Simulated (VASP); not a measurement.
# NaMgF3 (Pm-3m) in VASP: a series of runs, part 2 of 2

VASP 6.6.1. Earlier steps stand in the parts before.

### Step 3. Relaxation of cell and atoms, PBEsol

This run uses another cell than the first one, of 12.33 Å³/atom.

Contents of INCAR:

```
SYSTEM = NaMgF3
  ALGO = Normal
  EDIFF = 1E-6
  EDIFFG = -0.005
  ENCUT = 600
  GGA = PS
  IBRION = 2
  ISIF = 3
  ISMEAR = 0
  LASPH = .True.
  LCHARG = .False.
  LREAL = .False.
  LWAVE = .False.
  NELM = 60
  NSW = 100
  PREC = Accurate
  SIGMA = 0.02
```

Contents of KPOINTS:

```
k-points
0
Gamma
  6 6 6
  0 0 0
```

Contents of POSCAR:

```
NaMgF3
1.0
    3.9508390000      0.0000000000      0.0000000000
    0.0000000000      3.9508390000      0.0000000000
    0.0000000000      0.0000000000      3.9508390000
Na Mg F
1 1 3
Direct
    0.0000000000      0.0000000000      0.0000000000
    0.5000000000      0.5000000000      0.5000000000
    0.5000000000      0.5000000000      0.0000000000
    0.5000000000      0.0000000000      0.5000000000
    0.0000000000      0.5000000000      0.5000000000
```

Potentials or basis: VASP PAW PBE potentials, release 64 (Na_pv, Mg, F).

The run is started by

```bash
cat potpaw_PBE.64/Na_pv/POTCAR potpaw_PBE.64/Mg/POTCAR potpaw_PBE.64/F/POTCAR > POTCAR
mpirun -np 1 vasp_std > vasp.out
```

OUTCAR:

```text
SYSTEM = NaMgF3
   EDIFF = 1E-6
   EDIFFG = -0.005
   ENCUT = 600
   GGA = PS
   IBRION = 2
   ISIF = 3
   ISMEAR = 0
   LASPH = .True.
   LREAL = .False.
   NELM = 60
   NSW = 100
   PREC = Accurate

 ion  position               nearest neighbor table
   1  0.000  0.000  0.000-
   2  0.500  0.500  0.500-   3 1.98   4 1.98   5 1.98   3 1.98   4 1.98   5 1.98
   3  0.500  0.500  0.000-   2 1.98   2 1.98
   4  0.500  0.000  0.500-   2 1.98   2 1.98
   5  0.000  0.500  0.500-   2 1.98   2 1.98

  LATTYP: Found a simple cubic cell.
 ALAT       =     3.9508390000

  Lattice vectors:

 A1 = (   3.9508390000,   0.0000000000,   0.0000000000)
 A2 = (   0.0000000000,   3.9508390000,   0.0000000000)
 A3 = (   0.0000000000,   0.0000000000,   3.9508390000)

Analysis of symmetry for initial positions (statically):
=====================================================================
 Subroutine PRICEL returns:
 Original cell was already a primitive cell.

 Routine SETGRP: Setting up the symmetry group for a
 simple cubic supercell.

 Subroutine GETGRP returns: Found 48 space group operations
 (whereof 48 operations were pure point group operations)
 out of a pool of 48 trial point group operations.

The static configuration has the point symmetry O_h .

Analysis of symmetry for dynamics (positions and initial velocities):
=====================================================================
 Subroutine PRICEL returns:
 Original cell was already a primitive cell.

 Routine SETGRP: Setting up the symmetry group for a
 simple cubic supercell.

 Subroutine GETGRP returns: Found 48 space group operations
 (whereof 48 operations were pure point group operations)
 out of a pool of 48 trial point group operations.

The dynamic configuration has the point symmetry O_h .
[... 104 lines left out ...]
   IBRION =      2    ionic relax: 0-MD 1-quasi-New 2-CG
   NFREE  =      1    steps in history (QN), initial steepest desc. (CG)
   ISIF   =      3    stress and relaxation
   ISYM   =      2    0-nonsym 1-usesym 2-fastsym
   POTIM  = 0.5000    time-step for ionic-motion
   TEBEG  =    0.0;   TEEND  =   0.0 temperature during run
   PSTRESS=    0.0 pullay stress
   NELECT =      30.0000    total number of electrons
   NUPDOWN=      -1.0000    fix difference up-down
   EMIN   =  10.00;   EMAX   =-10.00  energy-range for DOS
   EFERMI =   0.00;   METHOD = LEGACY
   ISMEAR =     0;   SIGMA  =   0.02  broadening in eV -4-tet -1-fermi 0-gaus
   EFERMI_NEDOS =   21; number of points for ismear=-14 and -15
   IALGO  =     38    algorithm
   IMIX   =      4    mixing-type and parameters
     AMIX     =   0.40;   BMIX     =  1.00
     AMIX_MAG =   1.60;   BMIX_MAG =  1.00
  volume/ion in A,a.u.               =      12.33        83.23
  Fermi-wavevector in a.u.,A,eV,Ry     =   1.287536  2.433090 22.555030  1.657748
  Thomas-Fermi vector in A             =   2.419544
   LORBIT       =      0    0 simple, 1 ext, 2 COOP (PROOUT), +10 PAW based schemes
   GGA     = PS    functional components
   LHFCALC =     F    Hartree Fock is set to
   AEXX    =    0.0000 exact exchange contribution
   IVDW    =     0    specifies the selected vdW correction
   LEPSILON=     F    determine dielectric tensor
   LRPA    =     F    only Hartree local field effects (RPA)
 conjugate gradient relaxation of ions
 non-spin polarized calculation
 Gauss-broadening in eV      SIGMA  =   0.02
  energy-cutoff  :      600.00
  volume of cell :       61.67
 maximum number of plane-waves:      2103
 NGX is ok and might be reduce to    32
   NGX = 15   NGY = 15   NGZ = 15

--------------------------------------- Ionic step        1  -------------------------------------------

 number of electron      29.9999985 magnetization

 Free energy of the ion-electron system (eV)
  ---------------------------------------------------
  ext. energy  EPLUGINS =         0.00000000
  ---------------------------------------------------
  free energy    TOTEN  =       -25.00775078 eV

  energy without entropy =      -25.00775078  energy(sigma->0) =      -25.00775078

------------------------ aborting loop because EDIFF is reached ----------------------------------------

  FORCE on cell =-STRESS in cart. coord.  units (eV):
  Direction    XX          YY          ZZ          XY          YZ          ZX
  --------------------------------------------------------------------------------------
  -------------------------------------------------------------------------------------
  Total       -1.1181549     -1.1181549     -1.1181549     -0.0000000      0.0000000      0.0000000
  in kB      -29.0498945    -29.0498945    -29.0498945     -0.0000000      0.0000000      0.0000000
  external PRESSURE =     -29.0498945 kB  Pullay stress =       0.0000000 kB
[... 104 lines left out ...]
--------------------------------------- Ionic step        4  -------------------------------------------

 number of electron      29.9999967 magnetization

 Free energy of the ion-electron system (eV)
  ---------------------------------------------------
  ext. energy  EPLUGINS =         0.00000000
  ---------------------------------------------------
  free energy    TOTEN  =       -25.03189877 eV

  energy without entropy =      -25.03189877  energy(sigma->0) =      -25.03189877

 E-fermi :  -1.4208     XC(G=0):  -9.5526

 val. band max:       -1.5296299608   @ k =   0.5000   0.5000   0.5000
 cond. band min:       4.4848767384   @ k =   0.0000   0.0000   0.0000
 fundamental gap:      6.0145066992
 Fermi energy:        -1.4208325878

 k-point     1 :       0.0000    0.0000    0.0000
  band No.  band energies     occupation
      1     -21.8265      2.00000
      2     -21.5154      2.00000
      3     -21.5154      2.00000
      4     -21.5154      2.00000
      5     -20.9770      2.00000
      6     -20.9770      2.00000
[... 461 lines left out ...]
  FREE ENERGIE OF THE ION-ELECTRON SYSTEM (eV)
  ---------------------------------------------------
  free  energy   TOTEN  =       -25.0318987748 eV

  energy  without entropy=      -25.0318987748  energy(sigma->0) =      -25.03189877

 reached required accuracy - stopping structural energy minimisation
```

OSZICAR:

```text
N       E                     dE             d eps       ncg     rms          rms(c)
DAV:   1     0.322652061717E+03    0.32265E+03   -0.17389E+04   763   0.189E+03
DAV:   2    -0.598709752371E+01   -0.32864E+03   -0.31363E+03  1039   0.476E+02
DAV:   3    -0.265331406154E+02   -0.20546E+02   -0.20491E+02   838   0.127E+02
DAV:   4    -0.268977893290E+02   -0.36465E+00   -0.36435E+00   924   0.181E+01
[... 28 lines left out ...]
DAV:   1    -0.250325709442E+02   -0.71976E-03   -0.12873E-02   849   0.133E+00    0.207E-01
DAV:   2    -0.250319290966E+02    0.64185E-03   -0.28628E-03   829   0.458E-01    0.404E-02
DAV:   3    -0.250319082543E+02    0.20842E-04   -0.53311E-05   820   0.124E-01    0.206E-02
DAV:   4    -0.250318988618E+02    0.93925E-05   -0.78686E-06   884   0.724E-02    0.300E-03
DAV:   5    -0.250318987748E+02    0.87038E-07   -0.17583E-06   523   0.170E-02
   4 F= -.25031899E+02 E0= -.25031899E+02  d E =-.241480E-01
```

CONTCAR:

```text
NaMgF3
   1.00000000000000
     3.8959890179356433   -0.0000000000000000    0.0000000000000000
    -0.0000000000000000    3.8959890179356433    0.0000000000000000
    -0.0000000000000000    0.0000000000000000    3.8959890179356433
  Na              Mg              F
     1     1     3
Direct
     0.0000000000000000    0.0000000000000000    0.0000000000000000
     0.5000000000000000    0.5000000000000000    0.5000000000000000
     0.5000000000000000    0.5000000000000000    0.0000000000000000
     0.5000000000000000    0.0000000000000000    0.5000000000000000
     0.0000000000000000    0.5000000000000000    0.5000000000000000

  0.00000000E+00  0.00000000E+00  0.00000000E+00
  0.00000000E+00  0.00000000E+00  0.00000000E+00
  0.00000000E+00  0.00000000E+00  0.00000000E+00
  0.00000000E+00  0.00000000E+00  0.00000000E+00
  0.00000000E+00  0.00000000E+00  0.00000000E+00
```

Run time: 89 s. Hardware: 1 thread of Intel Xeon 8259CL, shared host; peak memory 0.2 GiB.

What came out:

```yaml
Free_energy: -25.0319 eV
Relaxed_volume: 11.83 Å³/atom
Relaxed_cell: a = 3.896 Å, b = 3.896 Å, c = 3.896 Å, α = 90.00°, β = 90.00°, γ = 90.00°
Space_group_after_relaxing_to_0.1_Å: Pm-3m (No. 221)
Energy_gained_by_relaxing: 4.8 meV/atom
Ionic_steps: 4
Pressure_after_relaxing: 0.0 GPa
Band_gap_on_the_k_mesh: 6.01 eV (least direct gap 6.47 eV)
```

Step by step:
```csv
step,energy change (eV),largest force (eV/Å),pressure (GPa),volume (Å³)
1,0.0000,0.0000,-2.90,61.67
2,-0.0228,0.0000,-0.67,59.69
3,-0.0241,0.0000,-0.11,59.22
4,-0.0241,0.0000,-0.01,59.14
```

Final structure:
```
CELL_PARAMETERS angstrom
3.89599 0.00000 0.00000
0.00000 3.89599 0.00000
0.00000 0.00000 3.89599
ATOMIC_POSITIONS crystal
Na 0.00000 0.00000 0.00000
Mg 0.50000 0.50000 0.50000
F 0.50000 0.50000 0.00000
F 0.50000 0.00000 0.50000
F 0.00000 0.50000 0.50000
```

Caveat: the PAW data sets were made with another functional, which shifts forces and pressure a little. A k mesh can miss the band edges.
